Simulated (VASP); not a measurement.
MgAgF$_{3}$ (strained database structure), r²SCAN single-point calculation: VASP's output and the unnamed code's

POSCAR

```
Mg Ag F
 1.0000000000000000
     3.9739149655000001    0.0000000000000000    0.0000000000000000
     0.0000000000000000    3.9739149655000001    0.0000000000000000
     0.0000000000000000    0.0000000000000000    3.9739149655000001
 Mg  Ag  F
   1   1   3
Cartesian
  0.0000000000000000  0.0000000000000000  0.0000000000000000
  1.9869574827500001  1.9869574827500001  1.9869574827500001
  1.9869574827500001  0.0000000000000000  0.0000000000000000
  0.0000000000000000  1.9869574827500001  0.0000000000000000
  0.0000000000000000  0.0000000000000000  1.9869574827500001
```

VASP ran with the recommended PBE PAW datasets (34 valence electrons in the cell).

From OUTCAR

```
k-points           NKPTS =     20   k-points in BZ     NKDIM =     20   number of bands    NBANDS=     25

   NELECT =      34.0000    total number of electrons

   dimension x,y,z NGX =    30 NGY =   30 NGZ =   30
   dimension x,y,z NGXF=    60 NGYF=   60 NGZF=   60

  energy-cutoff  :      520.00
  volume of cell :       62.76
      direct lattice vectors                 reciprocal lattice vectors
     3.973914966  0.000000000  0.000000000     0.251641016  0.000000000  0.000000000
     0.000000000  3.973914966  0.000000000     0.000000000  0.251641016  0.000000000
     0.000000000  0.000000000  3.973914966     0.000000000  0.000000000  0.251641016

 k-points in reciprocal lattice and weights: KPOINTS created by Atomic Simulation Env
   0.00000000  0.00000000  0.00000000       0.005
   0.16666667  0.00000000  0.00000000       0.028
   0.33333333  0.00000000  0.00000000       0.028
   0.50000000  0.00000000  0.00000000       0.014
   0.16666667  0.16666667  0.00000000       0.056
   0.33333333  0.16666667  0.00000000       0.111
   0.50000000  0.16666667  0.00000000       0.056
   0.33333333  0.33333333  0.00000000       0.056
   ...

 E-fermi :   0.7280

 k-point     1 :       0.0000    0.0000    0.0000
  band No.  band energies     occupation
      1     -22.2141      2.00000
      2     -21.5100      2.00000
      3     -21.5100      2.00000
      4      -3.4844      2.00000
      5      -3.4844      2.00000
      6      -3.4844      2.00000
      7      -1.5188      2.00000
      8      -1.5188      2.00000
      9      -1.5188      2.00000
     10      -1.3395      2.00000
     11      -1.3395      2.00000
     12      -1.3395      2.00000
     13      -0.1449      2.00000
     14      -0.1449      2.00000
     15       0.0978      2.00000
     16       0.0978      2.00000
     17       0.0978      2.00000
     18       3.2588      0.00000
     19      12.6047      0.00000
     20      13.8610      0.00000
     21      13.8610      0.00000
     22      13.8610      0.00000
     23      15.1935      0.00000
     24      15.1935      0.00000
     25      17.3498      0.00000

 k-point     2 :       0.1667    0.0000    0.0000
  band No.  band energies     occupation
      1     -22.1692      2.00000
      2     -21.5440      2.00000
      3     -21.5071      2.00000
      4      -3.4509      2.00000
      5      -3.4398      2.00000
      6      -3.4398      2.00000
      7      -1.7207      2.00000
      8      -1.6626      2.00000
      9      -1.6383      2.00000
     10      -1.6383      2.00000
     11      -1.4051      2.00000
     12      -1.4051      2.00000
     13      -0.0785      2.00000
     14       0.0587      2.00000
     15       0.1022      2.00000
     16       0.2560      2.00000
     17       0.2560      2.00000
     18       3.7752      0.00000
     19      11.5839      0.00000
     20      13.3764      0.00000
     21      13.6802      0.00000
     22      13.6802      0.00000
     23      15.4776      0.00000
     24      16.9312      0.00000
     25      17.4094      0.00000

 k-point     3 :       0.3333    0.0000    0.0000
  band No.  band energies     occupation
      1     -22.0573      2.00000
      2     -21.6360      2.00000
      3     -21.5026      2.00000
      4      -3.3414      2.00000
      5      -3.3414      2.00000
      6      -3.3024      2.00000
      7      -2.3071      2.00000
      8      -2.0241      2.00000
      9      -1.8321      2.00000
     10      -1.8321      2.00000
     11      -1.5452      2.00000
     12      -1.5452      2.00000
     13       0.0573      2.00000
     14       0.1110      2.00000
     15       0.3647      2.00000
     16       0.5287      2.00000
     17       0.5287      2.00000
     18       4.9956      0.00000
     19       9.4181      0.00000
     20      13.3493      0.00000
     21      13.3493      0.00000
     22      14.0190      0.00000
     23      16.1712      0.00000
     24      17.5044      0.00000
     25      17.5047      0.00000

 k-point     4 :       0.5000    0.0000    0.0000
  band No.  band energies     occupation
      1     -21.9744      2.00000
      2     -21.7089      2.00000
      3     -21.4998      2.00000
      4      -3.2864      2.00000
      5      -3.2864      2.00000
      6      -3.0532      2.00000
      7      -2.7763      2.00000
      8      -2.1491      2.00000
      9      -1.9145      2.00000
     10      -1.9145      2.00000
     11      -1.6209      2.00000
     12      -1.6209      2.00000
     13       0.1154      2.00000
     14       0.1268      2.00000
     15       0.4906      2.00000
     16       0.6515      2.00000
     17       0.6515      2.00000
     18       6.0274      0.00000
     19       8.0503      0.00000
     20      13.1956      0.00000
     21      13.1956      0.00000
     22      14.4848      0.00000
     23      16.6262      0.00000
     24      17.5442      0.00000
     25      17.5443      0.00000

 ...

  Total       -1.8260956     -1.8260956     -1.8260956      0.0000000      0.0000000      0.0000000
  in kB      -46.6206561    -46.6206561    -46.6206561      0.0000000      0.0000000      0.0000000
  external PRESSURE =     -46.6206561 kB  Pullay stress =       0.0000000 kB

 POSITION                                       TOTAL-FORCE (eV/Angst)
 -----------------------------------------------------------------------------------
      0.00000      0.00000      0.00000         0.000000      0.000000      0.000000
      1.98696      1.98696      1.98696         0.000000      0.000000      0.000000
      1.98696      0.00000      0.00000         0.000000      0.000000      0.000000
      0.00000      1.98696      0.00000         0.000000      0.000000      0.000000
      0.00000      0.00000      1.98696         0.000000      0.000000      0.000000
 -----------------------------------------------------------------------------------
    total drift:                                0.000000     -0.000000      0.000000

  FREE ENERGIE OF THE ION-ELECTRON SYSTEM (eV)
  ---------------------------------------------------
  free  energy   TOTEN  =       -48.6213903413 eV

  energy  without entropy=      -48.6213903413  energy(sigma->0) =      -48.62139034
```

Each program uses its own PAW datasets. VASP's cell holds 34 valence electrons and the unnamed code's 50. The unnamed code's stress includes a Pulay correction; VASP's doesn't.

Task: What does the unnamed code give for the same cell and level of theory?

Result: gap between bands v and c 2.69 eV; least direct gap 3.25 eV; pressure -4.0 GPa.

The unnamed code printed

```
SCF 1 converged in 7 iterations: F = -11964.680716 eV  dr2 = 5.89e-9
  greatest PAW one-centre occupation: 1.003 electrons in one spin orbital (limit 2), on the Ag atom at site 1 (counted from 0), in its partial waves of l = 1
NSCF: frozen V_eff on 5 k-points
SCF converged after 7 iterations
Free energy (F): -11964.680716 eV
Harris-Foulkes:  -11964.680716 eV  (|F-HF|=5.44e-9)
Internal energy: -11964.680716 eV  (E = F + TS)
E sigma→0 (E₀):  -11964.680716 eV
Fermi energy:    5.327513 eV
--- Per-component energies (eV) ---
  E_band       = -810.790832
  E_kinetic    = 1231.515844
  E_local      = -5682.115423  (includes V_loc(G=0)·N_el)
  E_nonlocal   = 400.827799
  E_hartree    = 2263.635800
  E_xc         = -442.109415
  E_vxc        = -649.157374  (∫ρ·V_xc dr)
  E_paw        = -4832.763354  (= ΣΔE_a)
  E_vpaw       = -686.305714  (= ΣTr[D̂ρ^β])
  E_aug_tail   = 0.003541  (compensation charges beyond the density's cutoff)
  E_vtau       = 47.170732  (kinetic-family band-sum trace: ∫τ·v_τ [+ j·A + Jᵃ·Aᵃ] dr)
  E_ewald      = -4903.045813
  E_core_change = -0.629693  (= ΣΔE_core)
  E_smearing   = -0.000000  (= −TS)
  E_closure    = 0.000000  (closes the sum)
  Σ components = -11964.680716   (vs F -11964.680716, Δ=0.00e0)
--- Forces (eV/Å), atoms counted from 1 ---
  atom   1  Mg    -0.00000000     0.00000000    -0.00000000
  atom   2  Ag     0.00000000    -0.00000000     0.00000000
  atom   3  F      0.00000000    -0.00000000    -0.00000000
  atom   4  F      0.00000000    -0.00000000    -0.00000000
  atom   5  F      0.00000000    -0.00000000    -0.00000000
  max |Σ_I F_I| component: 8.31e-29 eV/Å
--- Stress (GPa, compression-positive) ---
       -3.994340       0.000000       0.000000
        0.000000      -3.994340      -0.000000
        0.000000      -0.000000      -3.994340
  P = ⅓ Tr σ = -3.9943 GPa (-39.943 kbar)
--- Band table (eV; the first three rows and the last of 20) ---
  k-point 0: bands = ["-85.1339", "-69.1684", "-47.8359", "-47.8359", "-47.8359", "-34.2873", "-34.2873", "-34.2873", "-17.4825", "-16.7794", "-16.7794", "1.2660", "1.2660", "1.2660", "3.2076", "3.2076", "3.2076", "3.3931", "3.3931", "3.3931", "4.5278", "4.5278", "4.7676", "4.7676", "4.7676", "8.0177", "17.4187", "18.6304", "18.6304", "18.6304"]
  k-point 1: bands = ["-85.1339", "-69.1684", "-47.8361", "-47.8359", "-47.8359", "-34.2895", "-34.2873", "-34.2873", "-17.4358", "-16.8097", "-16.7773", "1.2973", "1.3098", "1.3098", "3.0020", "3.0713", "3.0869", "3.0869", "3.3269", "3.3269", "4.5931", "4.7345", "4.7718", "4.9279", "4.9279", "8.5324", "16.3543", "18.1765", "18.4508", "18.4508"]
  k-point 2: bands = ["-85.1339", "-69.1684", "-47.8367", "-47.8358", "-47.8358", "-34.2938", "-34.2872", "-34.2872", "-17.3223", "-16.8903", "-16.7728", "1.4062", "1.4062", "1.4416", "2.4283", "2.6965", "2.8944", "2.8944", "3.1847", "3.1847", "4.7268", "4.7804", "5.0420", "5.2024", "5.2024", "9.7498", "14.1792", "18.1225", "18.1225", "18.8206"]
  k-point 19: bands = ["-85.1338", "-69.1683", "-47.8368", "-47.8368", "-47.8368", "-34.2955", "-34.2955", "-34.2955", "-16.9324", "-16.9324", "-16.9324", "0.0307", "1.5845", "1.5845", "1.5845", "2.7342", "2.7342", "3.8426", "3.8426", "3.8426", "4.6955", "4.6955", "4.6955", "4.9218", "4.9218", "10.9731", "16.2796", "16.2796", "16.2796", "18.5755"]
```

Time and hardware: the r2SCAN single point behind this (5 atoms in its input) needed 94 s of wall time on one MPI rank of Intel Xeon Platinum 8488C. Launch command: `mpirun -np 1 vasp_std`. The host was shared with other jobs.
